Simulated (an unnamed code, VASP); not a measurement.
# CuSiO3 in two plane-wave programs, part 2 of 2

Aim: how closely do two programs agree when they are given the same cell, functional and k mesh? Of the first pair: The structure shown is the start of the unnamed-code relaxation below; VASP solves that cell, so the two are compared at the walk's first step.

VASP 6.6.1 and the unnamed code.

So far: The starting structure; the unnamed code: relaxation, PBE; VASP: single point, PBE, start cell, pair 1.

### Step 3. VASP: single point, PBE, start cell, pair 1 (continued)

Level of this step: PBE, no spin polarisation; plane waves and PAW (Cu, Si, O) (VASP).

Numbers of over 12 decimals in the logs are rounded to 6 here.

OUTCAR, selected parts (step 3):

```text
ion  position               nearest neighbor table
   1  0.000  0.000  0.333-   3 2.02   4 2.05   5 2.16   2 2.74
   2  0.633  0.597  0.330-   3 1.37   4 1.40   5 1.41   1 2.74
   3  0.407  0.854  0.318-   2 1.37   1 2.02
   4  0.611  0.319  0.344-   2 1.40   1 2.05
   5  0.903  0.593  0.327-   2 1.41   1 2.16

  LATTYP: Found a simple monoclinic cell.
 ALAT       =     4.6961193150
 B/A-ratio  =     5.3421655876
 C/A-ratio  =     1.1182809992
 COS(beta)  =    -0.3755439080

 Subroutine GETGRP returns: Found  1 space group operations
 (whereof  1 operations were pure point group operations)

The static configuration has the point symmetry C_1 .

 Found     20 irreducible k-points:

   k-points           NKPTS =     20   k-points in BZ     NKDIM =     20   number of bands    NBANDS=     22

   dimension x,y,z NGX =    40 NGY =   36 NGZ =  192
   dimension x,y,z NGXF=    80 NGYF=   72 NGZF=  384

   ENCUT  =  520.0 eV  38.22 Ry    6.18 a.u.   9.76  8.73 46.65*2*pi/ulx,y,z

   NELECT =      33.0000    total number of electrons

 k-points in reciprocal lattice and weights: Automatic mesh
   0.00000000  0.00000000  0.00000000       0.028
   0.16666667  0.00000000  0.00000000       0.056
   0.33333333  0.00000000  0.00000000       0.056
   0.50000000  0.00000000  0.00000000       0.028
   0.00000000  0.16666667  0.00000000       0.056
   0.16666667  0.16666667  0.00000000       0.056
   0.33333333  0.16666667  0.00000000       0.056
   0.50000000  0.16666667  0.00000000       0.056
  -0.33333333  0.16666667  0.00000000       0.056
[...]
0.33333333  0.50000000  0.00000000       0.056
   0.50000000  0.50000000  0.00000000       0.028

 dipolmoment           0.000000      0.000000     -0.041121 electrons x Angstroem

 average (electrostatic) potential at core
       1 -75.3039       2 -91.9173       3 -79.2657       4 -79.2074       5 -79.4708

 E-fermi :  -5.2601

 k-point     1 :       0.0000    0.0000    0.0000
  band No.  band energies     occupation
    ...
     13      -6.2215      2.00000
     14      -6.1380      2.00000
     15      -5.9850      2.00000
     16      -5.8891      1.99999
     17      -5.4609      1.96457
     18      -1.7924      0.00000
     19       0.1935      0.00000
     20       0.7904      0.00000
     21       1.1982      0.00000
     22       1.2813      0.00000

 k-point     2 :       0.1667    0.0000    0.0000
  band No.  band energies     occupation
    ...
     13      -6.2220      2.00000
     14      -6.1474      2.00000
     15      -6.0192      2.00000
     16      -5.9037      1.99999
     17      -5.5263      1.99030
     18      -1.5647      0.00000
     19       0.3176      0.00000
     20       0.9560      0.00000
     21       1.3094      0.00000
     22       1.4437      0.00000

 k-point     3 :       0.3333    0.0000    0.0000
  band No.  band energies     occupation
    ...
     13      -6.2208      2.00000
     14      -6.1458      2.00000
     15      -6.0680      2.00000
     16      -5.9459      2.00000
     17      -5.6910      1.99964
     18      -1.0042      0.00000
     19       0.5805      0.00000
     20       1.0576      0.00000
     21       1.5263      0.00000
     22       1.8907      0.00000

  Total       23.1967675     24.4598366      1.8782273     -1.4367654     -8.2965796      0.5722741
  in kB       64.8133113     68.3424104      5.2478920     -4.0144182    -23.1811952      1.5989719
  external PRESSURE =      46.1345379 kB  Pullay stress =       0.0000000 kB

  energy-cutoff  :      520.00
  volume of cell :      573.42
      direct lattice vectors                 reciprocal lattice vectors
     5.251581000  0.000000000  0.000000000     0.190418847 -0.077158268  0.000000000
     1.763599000  4.352385000  0.000000000     0.000000000  0.229759086  0.000000000
     0.000000000  0.000000000 25.087447000     0.000000000  0.000000000  0.039860573

 POSITION                                       TOTAL-FORCE (eV/Angst)
 -----------------------------------------------------------------------------------
      0.00000      0.00000      8.35434         0.011493     -0.106278     -0.394332
      4.37937      2.59774      8.27949         1.263578     -0.688225      0.514909
      3.64365      3.71492      7.97683       -10.050895     12.798160     -2.891079
      3.76909      1.38649      8.62055        -4.683307    -12.795249      3.180761
      5.78480      2.57938      8.21457        13.459131      0.791592     -0.410258
 -----------------------------------------------------------------------------------
    total drift:                                0.000831      0.000284      0.001422

  FREE ENERGIE OF THE ION-ELECTRON SYSTEM (eV)
  ---------------------------------------------------
  free  energy   TOTEN  =       -26.6224830700 eV

  energy  without entropy=      -26.6025172099  energy(sigma->0) =      -26.61250014

 vacuum level on the upper side and lower side of the slab         0.692         1.017

 total charge
# of ion       s       p       d       tot
------------------------------------------
    1        0.276   0.207   9.144   9.626
    2        0.856   1.538   0.000   2.393
    3        1.583   3.676   0.000   5.258
    4        1.590   3.624   0.000   5.214
    5        1.586   3.607   0.000   5.194
--------------------------------------------------
tot          5.890  12.652   9.144  27.685

[... 3 further parts left out ...]
```

This run has no spin polarisation, so a moment on Cu, if there is one, isn't seen. Its electron count is odd, so without a moment it is a metal by construction.

### Step 4. Comparison

Known differences besides the potentials themselves: the unnamed code cuts the interaction across the vacuum, VASP repeats the sheet with a dipole correction (LDIPOL); the data sets hold 41 valence electrons in the unnamed code (on its default PAW (the set named soft_2) files) and 33 in VASP; the cutoff is 420 eV in the unnamed code and 520 eV in VASP. Total energies have different zeros and are not compared.

Forces (eV/Å; atoms numbered as in POSCAR):

```csv
atom,"unnamed code x, y, z","VASP x, y, z"
Cu1,"-0.002, -0.092, -0.394","0.011, -0.106, -0.394"
Si2,"1.375, -0.820, 0.564","1.264, -0.688, 0.515"
O3,"-10.214, 13.042, -2.954","-10.051, 12.798, -2.891"
O4,"-4.712, -12.919, 3.200","-4.683, -12.795, 3.181"
O5,"13.553, 0.789, -0.416","13.459, 0.792, -0.410"
```

The forces differ by 99 meV/Å r.m.s., which is 1.5 % of the r.m.s. force of 6.600 eV/Å (both taken over all components). Where the cell holds vacuum, a pressure given here is an average over it and none of the material.

### Step 5. The unnamed code: relaxation, PBE

This run makes the geometry at which the two programs are then compared.

The structure compared here is the end of the unnamed-code relaxation.

This is the run of step 2 again, met here at its other cell.

### Step 6. VASP: single point, PBE, relaxed cell, pair 2

The same cell, functional, mesh and smearing now go to VASP, with its own data sets.

File INCAR:

```
SYSTEM = CuSiO3
PREC = Accurate
ENCUT = 520
EDIFF = 1E-06
NELM = 120
ISMEAR = -1
SIGMA = 0.05
LREAL = .FALSE.
ALGO = Normal
GGA = PE
NBANDS = 22
LASPH = .TRUE.
LORBIT = 11
LWAVE = .FALSE.
LCHARG = .FALSE.
ISIF = 2
LDIPOL = .TRUE.
IDIPOL = 3
DIPOL = 0.5 0.5 0.33
LVHAR = .TRUE.
GGA_COMPAT = .FALSE.
NELMDL = -8
KPAR = 2
```

File POSCAR:

```
CuSiO3
1.0
    5.7743036286     -0.9606628668      0.0000000000
    1.1429666003      2.6194315339      0.0000000000
    0.0000000000      0.0000000000     25.0874471243
Cu Si O
1 1 3
Direct
    0.0789879469      0.9882221913      0.3097571937
    0.6062679256      0.7245685417      0.3454600002
    0.3955447857      0.8299348138      0.3022446926
    0.6038066664      0.2257995163      0.3799010687
    0.8692948754      0.5930596768      0.3146892239
```

File KPOINTS:

```
Automatic mesh
0
Gamma
6 6 1
0 0 0
```

The projector-augmented-wave data sets are Cu, Si and O (PBE family, release 64).

The run is started by

```sh
> mpirun -np 2 vasp_std
```

The program printed:

```text
[... set-up lines as in an earlier step ...]
 entering main loop
       N       E                     dE             d eps       ncg     rms          rms(c)
DAV:   1     0.354615937627E+03    0.35462E+03   -0.11201E+04   904   0.110E+03
DAV:   2     0.447659644182E+02   -0.30985E+03   -0.28678E+03  1276   0.280E+02
DAV:   3    -0.345983602554E+02   -0.79364E+02   -0.77463E+02  1192   0.152E+02
DAV:   4    -0.397466015147E+02   -0.51482E+01   -0.51139E+01  1344   0.551E+01
[...]
DAV:  28    -0.323514237433E+02   -0.57974E-05   -0.32867E-07   728   0.104E-02    0.726E-04
DAV:  29    -0.323514253858E+02   -0.16425E-05   -0.12374E-07   800   0.540E-03    0.540E-04
DAV:  30    -0.323514261512E+02   -0.76541E-06   -0.60966E-08   776   0.319E-03
   1 F= -.32351426E+02 E0= -.32345229E+02  d E =-.123952E-01
```

Parts of OUTCAR (step 6):

```text
  Total        0.3597072      0.2460200     -0.0017242     -0.0605340     -0.0130105      0.0296748
  in kB        1.4159941      0.9684622     -0.0067875     -0.2382930     -0.0512160      0.1168152
  external PRESSURE =       0.7925563 kB  Pullay stress =       0.0000000 kB

 POSITION                                       TOTAL-FORCE (eV/Angst)
 -----------------------------------------------------------------------------------
      1.58561      2.51270      7.77102         0.000155     -0.000191     -0.023079
      4.32893      1.31554      8.66671         0.056418     -0.024628      0.030779
      3.23258      1.79397      7.58255         0.013953     -0.006034     -0.045916
      3.74464      0.01141      9.53075        -0.005484      0.002441      0.021657
      5.69742      0.71838      7.89475        -0.065042      0.028412      0.016559
 -----------------------------------------------------------------------------------
    total drift:                               -0.000394      0.000150      0.000161

  FREE ENERGIE OF THE ION-ELECTRON SYSTEM (eV)
  ---------------------------------------------------
  free  energy   TOTEN  =       -32.3514261512 eV

  energy  without entropy=      -32.3390309440  energy(sigma->0) =      -32.34522855

[... 1 part as in an earlier step ...]

[... 2 further parts left out ...]
[key lines of the parts left out:]
E-fermi :  -4.9030
```

### Step 7. Differences

What differs besides the data sets and the points named for the pairs above, as far as they apply: the data sets hold 41 valence electrons in the unnamed code (on its default PAW (the set named soft_2) files) and 33 in VASP. Total energies have different zeros and are not compared.

Forces (eV/Å; atoms numbered as in POSCAR):

```csv
atom,"unnamed code x, y, z","VASP x, y, z"
Cu1,"0.000, 0.000, 0.000","0.000, 0.000, -0.023"
Si2,"0.002, -0.001, 0.001","0.056, -0.025, 0.031"
O3,"-0.001, 0.001, -0.001","0.014, -0.006, -0.046"
O4,"0.000, 0.000, 0.000","-0.005, 0.002, 0.022"
O5,"-0.001, 0.000, 0.000","-0.065, 0.028, 0.017"
```

The forces differ by 29 meV/Å r.m.s., where the r.m.s. force is 0.001 eV/Å in the unnamed code and 0.030 eV/Å in VASP: the atoms lie near their places of rest in the unnamed code, so a percentage would say little (all taken over all components). Where the cell holds vacuum, a pressure given here is an average over it and none of the material.

### Step 8. Outcome

| Quantity | Value |
| --- | --- |
| r.m.s. force difference (single point, PBE, start cell, pair 1) | 1.5 % of the r.m.s. force |
| r.m.s. force difference (single point, PBE, relaxed cell, pair 2) | 29 meV/Å |

**Reading.** The r.m.s. force difference is 29 meV/Å (single point, PBE, relaxed cell, pair 2), beyond the 12 meV/Å picked in this series as the mark of a large difference. The data sets hold unlike numbers of valence electrons (41 in the unnamed code and 33 in VASP), so part of the differences may come from the potentials. What causes the difference of the single point, PBE, relaxed cell, pair 2 pair stays open here. How closely two codes agree says nothing of how well the functional describes the real material.

[Lines on the potential files, build, host, timing and source positions are cut from VASP's logs without a mark.]

[Logs are printed without paths, hosts, clocks, repeated set-up lines and the standing remarks that a program may print on its own settings, such as how far it seeks lower states.]

[Hosts, paths, dates, database ids (printed as entryN), source tags and the programs' standing remarks are cut or masked in the printed files.]

[VASP runs that did not converge can be left out without a line of their own.]
